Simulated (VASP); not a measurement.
Wanted: the native input for a VASP 6.6.1 run.

```
Task                   : electric field gradients
Functional             : PBEsol
Potentials or basis    : VASP PAW PBE potentials, release 64 (Y_sv, Sn_d)
Cutoff                 : 520 eV
k mesh                 : 8 × 8 × 8
Occupations            : fermi-dirac, width 0.05 eV
Spin                   : no spin polarisation
Dipole correction      : no
Further INCAR settings : ALGO = Normal; EDIFF = 1e-08; NBANDS = 34
```

The structure of YSn3 lies in POSCAR:

```
YSn3
1.0
    4.6660000000      0.0000000000      0.0000000000
    0.0000000000      4.6660000000      0.0000000000
    0.0000000000      0.0000000000      4.6660000000
Y Sn
1 3
Direct
    0.0000000000      0.0000000000      0.0000000000
    0.0000000000      0.5000000000      0.5000000000
    0.5000000000      0.0000000000      0.5000000000
    0.5000000000      0.5000000000      0.0000000000
```

One way to write it, as run:

INCAR

```
PREC     = Accurate       # precision mode
ENCUT    = 520            # plane-wave cutoff, eV
EDIFF    = 1E-8           # SCF threshold, eV
ISMEAR   = -1             # smearing method
SIGMA    = 0.05           # smearing width, eV
LREAL    = F              # projectors in reciprocal space
LASPH    = T              # aspherical terms in the spheres
NELM     = 60             # most SCF steps
ALGO     = Normal         # electronic algorithm
ISIF     = 2              # what is computed and relaxed
LWAVE    = F              # write WAVECAR
LCHARG   = F              # write CHGCAR
GGA      = PS             # functional
LEFG     = T            
NBANDS   = 34             # bands
```

KPOINTS

```
regular mesh
0
Gamma
  8 8 8
```

Potentials or basis: VASP PAW PBE potentials, release 64 (Y_sv, Sn_d).

Launch:

```sh
$ cat potpaw_PBE.64/Y_sv/POTCAR potpaw_PBE.64/Sn_d/POTCAR > POTCAR
$ mpirun -np 1 vasp_std > vasp.out
```

Results of the run:

```yaml
Pressure: -0.9 GPa
```

Caveat: without QUAD_EFG the Cq values of the log hold for a quadrupole moment of 1 mb, not for the nuclei; the PAW data sets were made with another functional, which shifts forces and pressure a little.

Wall time 110 s on 1 thread of Intel(R) Xeon(R) Platinum 8259CL CPU @ 2.50GHz (Skylake/Cascade Lake), on a shared host, peak memory 0.28 GiB.
